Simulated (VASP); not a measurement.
# CaMg (P-6m2) in VASP: notebook

Runs on CaMg. Level: PBEsol. Tasks: single point.

All numbers are computed with VASP 6.6.1; they aren't measurements. Logs are shortened: lines on timing, memory, paths and dates and some standing lists are left out, and cuts for length are marked.

### Step 1. The cell of the first run

It takes space group P-6m2 (No. 187, hexagonal). Conventional cell: a = 3.668 Å, b = 3.668 Å, c = 5.622 Å, α = 90.00°, β = 90.00°, γ = 120.00°. Ca (site symmetry -6m2) has 6 Mg at 3.52 Å and 6 Ca at 3.67 Å within 4.6 Å. Within 4.6 Å of Mg (site symmetry -6m2) lie 6 Ca at 3.52 Å and 6 Mg at 3.67 Å.

### Step 2. Single point, PBEsol

The input, INCAR:

```
PREC = Accurate
ENCUT = 520
EDIFF = 1E-7
ISMEAR = -1
SIGMA = 0.05
LREAL = False
LASPH = True
NELM = 80
ALGO = Normal
ISIF = 2
LWAVE = False
LCHARG = False
GGA = PS
NBANDS = 13
```

The input, KPOINTS:

```
regular mesh
0
Gamma
  9 9 5
```

The input, POSCAR:

```
CaMg
1.0
    3.6681190000      0.0000000000      0.0000000000
   -1.8340590000      3.1766840000      0.0000000000
    0.0000000000      0.0000000000      5.6222980000
Ca Mg
1 1
Direct
    0.0000000000      0.0000000000      0.5000000000
    0.6666666667      0.3333333333      0.0000000000
```

Potentials or basis: VASP PAW PBE potentials, release 64 (Ca_sv, Mg).

Started as:

```sh
cat potpaw_PBE.64/Ca_sv/POTCAR potpaw_PBE.64/Mg/POTCAR > POTCAR
mpirun -np 1 vasp_std > vasp.out
```

OUTCAR:

```text
PREC = Accurate
   ENCUT = 520
   EDIFF = 1E-7
   ISMEAR = -1
   LREAL = False
   LASPH = True
   NELM = 80
   ISIF = 2
   GGA = PS

 ion  position               nearest neighbor table
   1  0.000  0.000  0.500-
   2  0.667  0.333  0.000-

  LATTYP: Found a hexagonal cell.
 ALAT       =     3.6681190000
 C/A-ratio  =     1.5327468929

  Lattice vectors:

 A1 = (   3.6681190000,   0.0000000000,   0.0000000000)
 A2 = (  -1.8340590000,   3.1766840000,   0.0000000000)
 A3 = (   0.0000000000,   0.0000000000,   5.6222980000)

Analysis of symmetry for initial positions (statically):
=====================================================================
 Subroutine PRICEL returns:
 Original cell was already a primitive cell.

 Routine SETGRP: Setting up the symmetry group for a
 hexagonal supercell.

 Subroutine GETGRP returns: Found 12 space group operations
 (whereof 12 operations were pure point group operations)
 out of a pool of 24 trial point group operations.

The static configuration has the point symmetry D_3h.

Analysis of symmetry for dynamics (positions and initial velocities):
=====================================================================
 Subroutine PRICEL returns:
 Original cell was already a primitive cell.

 Routine SETGRP: Setting up the symmetry group for a
 hexagonal supercell.

 Subroutine GETGRP returns: Found 12 space group operations
 (whereof 12 operations were pure point group operations)
 out of a pool of 24 trial point group operations.

The dynamic configuration has the point symmetry D_3h.

 Subroutine INISYM returns: Found 12 space group operations
 (whereof 12 operations are pure point group operations),
 and found     1 'primitive' translations

----------------------------------------------------------------------------------------

                                     Primitive cell

  volume of cell :      65.5136

  direct lattice vectors                    reciprocal lattice vectors
     3.668119000  0.000000000  0.000000000     0.272619291  0.157396790  0.000000000
    -1.834059000  3.176684000  0.000000000     0.000000000  0.314793665  0.000000000
     0.000000000  0.000000000  5.622298000     0.000000000  0.000000000  0.177863215

  length of vectors
     3.668119000  3.668118544  5.622298000     0.314793626  0.314793665  0.177863215

  position of ions in fractional coordinates (direct lattice)
     0.000000000  0.000000000  0.500000000
     0.666666667  0.333333333  0.000000000

  ion indices of the primitive-cell ions
   primitive index   ion index
                 1           1
                 2           2

----------------------------------------------------------------------------------------

 KPOINTS: regular mesh

Automatic generation of k-mesh.
 Grid dimensions read from file:
 generate k-points for:    9    9    5

 Generating k-lattice:

  Cartesian coordinates                     Fractional coordinates (reciprocal lattice)
     0.030291032  0.017488532  0.000000000     0.111111111  0.000000000  0.000000000
     0.000000000  0.034977074  0.000000000     0.000000000  0.111111111  0.000000000
     0.000000000  0.000000000  0.035572643     0.000000000  0.000000000  0.200000000

  Length of vectors
     0.034977070  0.034977074  0.035572643

  Shift w.r.t. Gamma in fractional coordinates (k-lattice)
     0.000000000  0.000000000  0.000000000

 Subroutine IBZKPT returns following result:
 ===========================================

 Found     36 irreducible k-points:

 Following reciprocal coordinates:
            Coordinates               Weight
  0.000000  0.000000  0.000000      1.000000
  0.111111 -0.000000  0.000000      6.000000
  0.222222 -0.000000  0.000000      6.000000
  0.333333  0.000000  0.000000      6.000000
  0.444444 -0.000000  0.000000      6.000000
  0.111111  0.111111  0.000000      6.000000
[... 16 lines left out ...]
  0.333333  0.222222  0.200000     24.000000
  0.333333  0.333333  0.200000      4.000000
 [... further k-points ...]
   k-points           NKPTS =     36   k-points in BZ     NKDIM =     36   number of bands    NBANDS=     13
   number of dos      NEDOS =    301   number of ions     NIONS =      2
   total plane-waves  NPLWV =  32928
   dimension x,y,z NGX =    28 NGY =   28 NGZ =   42
   dimension x,y,z NGXF=    56 NGYF=   56 NGZF=   84
   ions per type =               1   1
   NGX,Y,Z   is equivalent  to a cutoff of  12.69, 12.69, 12.42 a.u.
   NGXF,Y,Z  is equivalent  to a cutoff of  25.38, 25.38, 24.84 a.u.
 SYSTEM =  unknown system
   PREC   = accura    normal or accurate (medium, high low for compatibility)
   ISTART =      0    job   : 0-new  1-cont  2-samecut
   ICHARG =      2    charge: 1-file 2-atom 10-const
   ISPIN  =      1    spin polarized calculation?
   LNONCOLLINEAR =      F non collinear calculations
   LSORBIT =      F    spin-orbit coupling
   LASPH  =      T    aspherical Exc in radial PAW
   ENCUT  =  520.0 eV  38.22 Ry    6.18 a.u.   6.82  6.82 10.45*2*pi/ulx,y,z
   NELM   =     80;   NELMIN=  2; NELMDL= -5     # of ELM steps
   EDIFF  = 0.1E-06   stopping-criterion for ELM
   LREAL  =      F    real-space projection
   EDIFFG = 0.1E-05   stopping-criterion for IOM
   NSW    =      0    number of steps for IOM
   IBRION =     -1    ionic relax: 0-MD 1-quasi-New 2-CG
   NFREE  =      0    steps in history (QN), initial steepest desc. (CG)
   ISIF   =      2    stress and relaxation
   ISYM   =      2    0-nonsym 1-usesym 2-fastsym
   POTIM  = 0.5000    time-step for ionic-motion
   TEBEG  =    0.0;   TEEND  =   0.0 temperature during run
   PSTRESS=    0.0 pullay stress
   NELECT =      12.0000    total number of electrons
   NUPDOWN=      -1.0000    fix difference up-down
   EMIN   =  10.00;   EMAX   =-10.00  energy-range for DOS
   EFERMI =   0.00;   METHOD = LEGACY
   ISMEAR =    -1;   SIGMA  =   0.05  broadening in eV -4-tet -1-fermi 0-gaus
   EFERMI_NEDOS =   21; number of points for ismear=-14 and -15
   IALGO  =     38    algorithm
   IMIX   =      4    mixing-type and parameters
     AMIX     =   0.40;   BMIX     =  1.00
     AMIX_MAG =   1.60;   BMIX_MAG =  1.00
  volume/ion in A,a.u.               =      32.76       221.05
  Fermi-wavevector in a.u.,A,eV,Ry     =   0.929733  1.756940 11.760918  0.864403
  Thomas-Fermi vector in A             =   2.056047
   LORBIT       =      0    0 simple, 1 ext, 2 COOP (PROOUT), +10 PAW based schemes
   GGA     = PS    functional components
   LHFCALC =     F    Hartree Fock is set to
   AEXX    =    0.0000 exact exchange contribution
   IVDW    =     0    specifies the selected vdW correction
   LEPSILON=     F    determine dielectric tensor
   LRPA    =     F    only Hartree local field effects (RPA)
 non-spin polarized calculation
  energy-cutoff  :      520.00
  volume of cell :       65.51
 maximum number of plane-waves:      1788
 NGX is ok and might be reduce to    28
   NGX = 13   NGY = 13   NGZ = 21

 number of electron      11.9999996 magnetization

 Free energy of the ion-electron system (eV)
  ---------------------------------------------------
  ext. energy  EPLUGINS =         0.00000000
  ---------------------------------------------------
  free energy    TOTEN  =        -3.73940739 eV

  energy without entropy =       -3.72615893  energy(sigma->0) =       -3.73278316

 E-fermi :   1.9850     XC(G=0):  -8.0740

 val. band max:        1.9299241153   @ k =   0.2222  -0.0000   0.0000
 cond. band min:       1.9933686075   @ k =   0.4444   0.1111   0.4000
 fundamental gap:      0.0634444922
 Fermi energy:         1.9849538669

 k-point     1 :       0.0000    0.0000    0.0000
  band No.  band energies     occupation
      1     -39.4698      2.00000
      2     -20.5541      2.00000
      3     -20.4568      2.00000
      4     -20.4568      2.00000
      5      -3.1247      2.00000
      6       1.2422      2.00000
      7       1.6856      1.99499
      8       4.6648      0.00000
      9       4.6648      0.00000
     10       5.9320      0.00000
     11       5.9320      0.00000
     12       6.6400      0.00000
     13      11.0005      0.00000

 k-point     2 :       0.1111   -0.0000    0.0000
  band No.  band energies     occupation
      1     -39.4672      2.00000
      2     -20.5504      2.00000
      3     -20.4818      2.00000
      4     -20.4626      2.00000
      5      -2.9282      2.00000
      6       1.4496      1.99996
      7       1.7497      1.98208
      8       4.3660      0.00000
      9       4.8300      0.00000
     10       5.8579      0.00000
     11       5.9129      0.00000
     12       6.6120      0.00000
     13       9.1715      0.00000

 k-point     3 :       0.2222   -0.0000    0.0000
  band No.  band energies     occupation
      1     -39.4607      2.00000
      2     -20.5446      2.00000
      3     -20.5410      2.00000
      4     -20.4772      2.00000
      5      -2.3512      2.00000
      6       1.9299      1.50074
      7       2.0073      0.77991
      8       3.6575      0.00000
      9       5.2968      0.00000
     10       5.6790      0.00000
     11       5.8429      0.00000
     12       6.2285      0.00000
     13       7.5376      0.00000
[... 305 lines left out ...]
 k-point    23 :       0.3333    0.2222    0.2000
  band No.  band energies     occupation
      1     -39.4463      2.00000
      2     -20.6340      2.00000
      3     -20.5563      2.00000
      4     -20.5206      2.00000
      5       0.4094      2.00000
      6       1.7321      1.98735
      7       2.4344      0.00025
      8       2.7892      0.00000
      9       3.6472      0.00000
     10       5.3407      0.00000
     11       5.7048      0.00000
     12       5.9866      0.00000
     13       7.2667      0.00000

 k-point    24 :       0.3333    0.3333    0.2000
  band No.  band energies     occupation
      1     -39.4450      2.00000
      2     -20.6036      2.00000
      3     -20.6020      2.00000
      4     -20.5187      2.00000
      5       1.2902      2.00000
      6       1.7454      1.98353
      7       1.9292      1.50646
      8       2.7676      0.00000
      9       3.2521      0.00000
     10       5.4304      0.00000
     11       5.6511      0.00000
     12       5.8064      0.00000
     13       6.9507      0.00000

 [... further k-points ...]

------------------------ aborting loop because EDIFF is reached ----------------------------------------

  FORCE on cell =-STRESS in cart. coord.  units (eV):
  Direction    XX          YY          ZZ          XY          YZ          ZX
  --------------------------------------------------------------------------------------
  -------------------------------------------------------------------------------------
  Total       -0.2048547     -0.2048547     -0.4167090     -0.0000000     -0.0000000      0.0000000
  in kB       -5.0098560     -5.0098552    -10.1908904     -0.0000008     -0.0000000      0.0000000
  external PRESSURE =      -6.7368672 kB  Pullay stress =       0.0000000 kB

 VOLUME and BASIS-vectors are now :
 -----------------------------------------------------------------------------
  energy-cutoff  :      520.00
  volume of cell :       65.51
      direct lattice vectors                 reciprocal lattice vectors
     3.668119000  0.000000000  0.000000000     0.272619291  0.157396790  0.000000000
    -1.834059000  3.176684000  0.000000000     0.000000000  0.314793665  0.000000000
     0.000000000  0.000000000  5.622298000     0.000000000  0.000000000  0.177863215

 POSITION                                       TOTAL-FORCE (eV/Angst)
 -----------------------------------------------------------------------------------
      0.00000      0.00000      2.81115        -0.000000      0.000000      0.000000
      1.83406      1.05889      0.00000         0.000000     -0.000000      0.000000
 -----------------------------------------------------------------------------------
    total drift:                               -0.000000     -0.000000      0.000000

  FREE ENERGIE OF THE ION-ELECTRON SYSTEM (eV)
  ---------------------------------------------------
  free  energy   TOTEN  =        -3.7394073921 eV

  energy  without entropy=       -3.7261589287  energy(sigma->0) =       -3.73278316
```

It took 36 s on 1 thread of Intel Xeon 8259CL, shared host; peak memory 0.19 GiB.

Results:

```yaml
Free_energy: -3.7394 eV
Pressure: -0.7 GPa
Band_gap_on_the_k_mesh: zero (bands 6 and 7 overlap by 0.71 eV)
```

Levels at points of the mesh, in eV from the Fermi level:
| k point | band 4 | band 5 | band 6 | band 7 | band 8 | band 9 |
| --- | --- | --- | --- | --- | --- | --- |
| (0.00, 0.00, 0.00) | -22.44 | -5.11 | -0.74 | -0.30 | 2.68 | 2.68 |

Caveat: the PAW data sets were made with another functional, which shifts forces and pressure a little.

### Step 3. Single point, PBEsol

This run uses another cell than the first one, of 33.74 Å³/atom.

The input, INCAR:

```
SYSTEM = CaMg
ALGO     = Normal         ! electronic algorithm
EDIFF    = 1E-6           ! SCF threshold, eV
ENCUT    = 520            ! plane-wave cutoff, eV
GGA      = PS             ! functional
ISIF     = 2              ! what is computed and relaxed
ISMEAR   = -1             ! smearing method
LASPH    = .TRUE.         ! aspherical terms in the spheres
LCHARG   = .FALSE.        ! write CHGCAR
LREAL    = .FALSE.        ! projectors in reciprocal space
LWAVE    = .FALSE.        ! write WAVECAR
NBANDS   = 13             ! bands
NELM     = 60             ! most SCF steps
PREC     = Accurate       ! precision mode
SIGMA    = 0.05           ! smearing width, eV
```

The input, KPOINTS:

```
k-points
0
G
  9 9 5
  0 0 0
```

The input, POSCAR:

```
CaMg
1.0
    3.7044393720      0.0000000000      0.0000000000
   -1.8522191810      3.2081383625      0.0000000000
    0.0000000000      0.0000000000      5.6779679373
Ca Mg
1 1
Direct
    0.0000000000      0.0000000000      0.5000000000
    0.6666666667      0.3333333333      0.0000000000
```

Potentials or basis: VASP PAW PBE potentials, release 64 (Ca_sv, Mg).

Started as:

```sh
cat potpaw_PBE.64/Ca_sv/POTCAR potpaw_PBE.64/Mg/POTCAR > POTCAR
mpirun -np 1 vasp_std > vasp.out
```

Wall time 40 s (1 thread of Intel Xeon 8259CL, shared host); peak memory 0.19 GiB.

The run converged. Its results:

```yaml
Free_energy: -3.7278 eV
Pressure: -1.3 GPa
Band_gap_on_the_k_mesh: zero (bands 6 and 7 overlap by 0.73 eV)
```

Stress tensor (GPa, compression positive):
```
-1.05  0.00  0.00
 0.00 -1.05  0.00
 0.00  0.00 -1.66
```

Levels at points of the mesh, in eV from the Fermi level:
| k point | band 4 | band 5 | band 6 | band 7 | band 8 | band 9 |
| --- | --- | --- | --- | --- | --- | --- |
| (0.00, 0.00, 0.00) | -22.51 | -5.03 | -0.74 | -0.30 | 2.64 | 2.64 |

Caveat: the PAW data sets were made with another functional, which shifts forces and pressure a little.

(Continued in part 2 of 2.)
